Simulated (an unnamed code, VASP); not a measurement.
## HfO2 in two plane-wave programs

One calculation is typed for both programs; each brings its own data sets. How far apart do they land? The cell is taken from a series of runs on this material, whose earlier steps may have relaxed, scaled, displaced or heated it; both programs get it as it stands.

Program: the unnamed code. Level of theory: plane waves, with VASP 6.6.1 beside it; PBEsol. Results are calculated unless marked as measured.

## Step 1: The structure

It takes space group I4/mmm (No. 139, tetragonal). The conventional cell has a = 3.460 Å, b = 3.460 Å, c = 5.108 Å, α = 90.00°, β = 90.00°, γ = 90.00°. Nearest to O lie 4 Hf at 2.15 Å. Nearest to Hf lie 8 O at 2.15 Å. Farther neighbours and most contacts between anions are not listed.

## Step 2: unnamed code: zone-centre phonons, PBEsol

The unnamed code runs on its PAW soft_1 files.

Second derivatives magnify differences that forces hide, and they need a tight electronic threshold.

File input.yaml:

```yaml
crystal:
  lattice:
    - [0.0, 2.4465868196, 2.5538298891]
    - [2.4465868196, 0.0, 2.5538298891]
    - [2.4465868196, 2.4465868196, 0.0]
  atoms:
    - { symbol: O, position: [0.25, 0.25, 0.25] }
    - { symbol: O, position: [0.75, 0.75, 0.75] }
    - { symbol: Hf, position: [0.0, 0.0, 0.0] }
kpoints:
  mp_grid: { grid: [8, 8, 8] }
hamiltonian:
  xc: pbesol
  pseudopotentials: { kind: paw, paw: { folder: soft_1 }, xc_functional: pbe }
scf:
  occupations: { method: fixed }
output:
  eigenvalues: true
phonons:
  method: dfpt
  dielectric: true
  rigid_motions: translations
```

Command:

```console
$ dft run input.yaml --threads 4 --pin off --max-ram 10240MiB --backend cpu --events-out ev --progress --plain --runs-dir out
```

Numbers of over 12 decimals in the logs are rounded to 6 here.

Log:

```text
Engine: dft, x86_64-unknown-linux-gnu
Pseudopotentials: kind: paw
Pseudopotential: O, paw, valence charge 6, recommended cutoff 420 eV (normal), soft_1/O.paw
Pseudopotential: Hf, paw, valence charge 26, recommended cutoff 420 eV (normal), soft_1/Hf.paw
Functional definition: PBEsol
  exchange = pbesol_x
  correlation = pbesol_c
Crystal: 3 atoms, lattice volume = 30.573 Å³
Basis set: ecut = 420 eV, 601 PW (Γ), exchange–correlation on 48×48×48 points (8 copies of the dense FFT grid, shifted against one another)
Bands: 23, of which v1, the nominal top of the filled ones, is band 19 counted from 1 (18 counted from 0)
Symmetry: 16 space group operations
k-points: 260 of 512 (irreducible under 1 space group operation, time reversal used)
Non-local potential: O, projectors of the file, l = 0: 2, l = 1: 2, l = 2: 1
Non-local potential: Hf, projectors of the file, l = 0: 3, l = 1: 2, l = 2: 2, l = 3: 3
PAW form: soft (Blöchl's): semilocal exchange-correlation on the pseudo side does not see the compensation charge
PAW frozen core: O, regenerated for the run's functional, and the local potential with it (the file was generated under x = pbe(κ = 0.804, μ = 0.219515), c = pbe(β = 0.066725))
PAW frozen core: Hf, regenerated for the run's functional, and the local potential with it (the file was generated under x = pbe(κ = 0.804, μ = 0.219515), c = pbe(β = 0.066725))
PAW one-centre angular grid: O, 110 points (default); XC on 64 Gauss nodes
PAW one-centre angular grid: Hf, 590 points (default); XC on 64 Gauss nodes
Initial density: superposition of atomic densities (chi_scale 0.1, normalization cell, long waves kept (reshape's long-wave potential 0.00 eV rms))
Initial wavefunctions: pseudopotential atomic-orbital guess
Functional: x = pbesol(κ = 0.804, μ = 0.123457), c = pbesol(β = 0.046)
SCF iter   1: F=—  HF=-16726.330217 eV  |F-HF|=—  |Δ(HF+E_count)|=         —  Δρ=9.10e-2  dr2=1.90e0  ethr=3.10e-3  ⟨swp⟩=4.1  Hψ=19951  notcnv=0  defer=493
preconditioner: auto → none  [insulator: Δε(μ)=2.739 eV  Ē_g=19.532 eV  n_scr=14 (ndim 8)  ℏωp=40.3 eV  f_vac=0.000  ε∞_Penn≈5.3]
SCF iter   2: F=—  HF=-16725.794994 eV  |F-HF|=—  |Δ(HF+E_count)|=   5.35e-1  Δρ=3.52e-2  dr2=3.04e-1  ethr=3.10e-3  ⟨swp⟩=2.1  Hψ=13972  notcnv=0  defer=458
SCF iter   3: F=—  HF=-16725.745545 eV  |F-HF|=—  |Δ(HF+E_count)|=   4.94e-2  Δρ=2.60e-2  dr2=1.13e-1  ethr=8.00e-4  ⟨swp⟩=2.0  Hψ=10409  notcnv=0  defer=520
SCF iter   4: F=—  HF=-16725.724626 eV  |F-HF|=—  |Δ(HF+E_count)|=   2.09e-2  Δρ=5.70e-3  dr2=4.91e-3  ethr=2.98e-4  ⟨swp⟩=2.4  Hψ=11776  notcnv=0  defer=520
SCF iter   5: F=—  HF=-16725.727408 eV  |F-HF|=—  |Δ(HF+E_count)|=   2.78e-3  Δρ=2.68e-3  dr2=7.24e-4  ethr=1.29e-5  ⟨swp⟩=2.0  Hψ=12081  notcnv=0  defer=520
SCF iter   6: F=—  HF=-16725.727756 eV  |F-HF|=—  |Δ(HF+E_count)|=   3.48e-4  Δρ=2.04e-4  dr2=3.88e-6  ethr=1.91e-6  ⟨swp⟩=2.0  Hψ=9882  notcnv=0  defer=520
SCF iter   7: F=—  HF=-16725.727756 eV  |F-HF|=—  |Δ(HF+E_count)|=   5.87e-7  Δρ=1.43e-5  dr2=3.69e-8  ethr=1.02e-8  ⟨swp⟩=2.1  Hψ=10899  notcnv=0  defer=16
SCF iter   8: F=—  HF=-16725.727756 eV  |F-HF|=—  |Δ(HF+E_count)|=   8.01e-9  Δρ=1.91e-6  dr2=4.63e-10  ethr=9.71e-11  ⟨swp⟩=2.3  Hψ=11148  notcnv=0  defer=16
SCF iter   9: F=-16725.727756 eV  HF=-16725.727756 eV  |F-HF|=1.46e-11  |Δ(HF+E_count)|=  7.49e-10  Δρ=2.20e-7  dr2=7.11e-12  ethr=1.00e-12  ⟨swp⟩=9.8  Hψ=42251  notcnv=0
SCF 1 converged in 9 iterations: F = -16725.727756 eV  dr2 = 7.11e-12
  greatest PAW one-centre occupation: 0.999 electrons in one spin orbital (limit 2), on the Hf atom at site 2 (counted from 0), in its partial waves of l = 3
NSCF: frozen V_eff on 3 k-points
DFPT response loops at Γ: preconditioner auto → none (the input reference at scf.mixing.eps_inf says where Resta's filter doesn't serve); β = 0.50; Broyden in place of MSR1
SCF converged after 9 iterations
Free energy (F): -16725.727756 eV
Harris-Foulkes:  -16725.727756 eV  (|F-HF|=1.46e-11)
Internal energy: -16725.727756 eV  (E = F + TS)
E sigma→0 (E₀):  -16725.727756 eV
Fermi energy:    16.118598 eV
--- Per-component energies (eV) ---
  E_band       = 52.803750
  E_kinetic    = 747.471021
  E_local      = -6791.188166  (includes V_loc(G=0)·N_el)
  E_nonlocal   = 177.454457
  E_hartree    = 3255.966319
  E_xc         = -407.366812
  E_vxc        = -438.042297  (∫ρ·V_xc dr)
  E_paw        = -7894.256712  (= ΣΔE_a)
  E_vpaw       = -154.825417  (= ΣTr[D̂ρ^β])
  E_aug_tail   = 0.001661  (compensation charges beyond the density's cutoff)
  E_ewald      = -5815.131156
  E_core_change = 1.321632  (= ΣΔE_core)
  E_smearing   = -0.000000  (= −TS)
  E_closure    = 0.000000  (closes the sum)
  Σ components = -16725.727756   (vs F -16725.727756, Δ=0.00e0)
--- Band table (eV; the first three rows and the last of 260) ---
  k-point 0: bands = [... 15 lower, 10.1100, 14.9024, 15.4863, 15.4863, 19.4747, 20.0887, 22.1153, 27.0511]
  k-point 1: bands = [... 15 lower, 10.5781, 14.5470, 15.0592, 15.1492, 19.8672, 20.3855, 22.7044, 26.2967]
  k-point 2: bands = [... 15 lower, 11.6944, 13.7878, 14.3518, 14.5360, 20.5059, 20.7625, 23.2369, 25.7202]
  k-point 259: bands = [... 15 lower, 12.6978, 13.0361, 13.9991, 14.0354, 20.5553, 20.7600, 23.4275, 24.8959]
--- Phonons (Γ-DFPT): 4 representative perturbations + reference, on 260 of 512 k-points (Σ response iterations 18) ---
  k mesh reduced under 1 symmetry operation, with k and −k counted as one. Each operation leaves every solved perturbation unchanged. A smaller set is not considered because the run solves the response to a homogeneous field
  ASR residual: 5.911e-5 → 0.000e0 eV/Å²; symmetrization residual: 2.187e-6 eV/Å²
  ASR residual per site (eV/Å²): 5.91e-5 5.91e-5 2.65e-5
  Γ frequencies (cm⁻¹): 0.00 0.00 0.00 279.34 282.65 282.65 573.82 645.97 645.97
  ε∞ (high-frequency dielectric tensor):
        5.284032     0.000000     0.000000
        0.000000     5.284032     0.000000
        0.000000    -0.000000     5.599773
  ε⁰ (static dielectric tensor: ions relaxed, cell fixed):
       27.655377    -0.000000     0.000000
       -0.000000    27.655377     0.000000
        0.000000     0.000000    31.219141
  ε⁰ − ε∞ (ionic part):
       22.371344    -0.000000     0.000000
       -0.000000    22.371344     0.000000
        0.000000     0.000000    25.619369
  softest optical mode at Γ: 279.34 cm⁻¹; the repairs (sum rule, projections) moved no ω² at Γ by more than (1.16 cm⁻¹)²
  Born effective charges Z* (e; rows j = field, columns β = displacement):
    site 0:
        -2.74457    0.00000    0.00000
         0.00000   -2.74457    0.00000
         0.00000   -0.00000   -2.90272
    site 1:
        -2.74457    0.00000    0.00000
         0.00000   -2.74457    0.00000
        -0.00000    0.00000   -2.90272
    site 2:
         5.48914    0.00000    0.00000
         0.00000    5.48914   -0.00000
         0.00000    0.00000    5.80544
  Z* charge neutrality: 1.384e-5 e pre-enforcement
  k-mesh period / interband length: 28.3 Å / 1.39 Å = 20.33 at k = (0.0000, 0.0000, 0.0000), direct gap 3.988 eV — 14 or more, which is no proof of convergence
  optical modes at Γ without the LO–TO term, one row a degenerate level:
      ω (cm⁻¹)  modes    IR ((D/Å)²/amu)
        279.34      1            28.6566
        282.65      2            51.2381
        573.82      1             0.0000
        645.97      2             0.0000
  optical modes at Γ + LO–TO along q̂ = [1.0000, 0.0000, 0.0000]:
      ω (cm⁻¹)  modes    IR ((D/Å)²/amu)
        279.34      1            28.6566
        282.65      1            25.6190
[...]
optical modes at Γ + LO–TO along q̂ = [0.0000, 1.0000, 0.0000]:
      ω (cm⁻¹)  modes    IR ((D/Å)²/amu)
[...]
282.65      1            25.6190
        573.82      1             0.0000
        645.97      2             0.0000
        646.62      1            25.6190
  optical modes at Γ + LO–TO along q̂ = [0.0000, 0.0000, 1.0000]:
      ω (cm⁻¹)  modes    IR ((D/Å)²/amu)
        282.65      2            51.2381
        573.82      1             0.0000
        645.97      2             0.0000
        659.57      1            28.6566
```

Run time: 26 s. Hardware: 4 threads of Intel Xeon Platinum 8559C (Emerald Rapids), shared host; peak memory 1 GiB.

Reading the cycles: dr2 is the Hartree energy of the density residual (eV), the measure of convergence; HF is the Harris–Foulkes estimate of the energy, which meets the free energy F at convergence.

(Continued in part 2 of 3.)

[Lines on the potential files, build, host, timing and source positions are cut from VASP's logs without a mark.]

[Logs are printed without paths, hosts, clocks, repeated set-up lines and the standing remarks that a program may print on its own settings, such as how far it seeks lower states.]

[Hosts, paths, dates, database ids (printed as entryN), source tags and the programs' standing remarks are cut or masked in the printed files.]

[VASP runs that did not converge can be left out without a line of their own.]
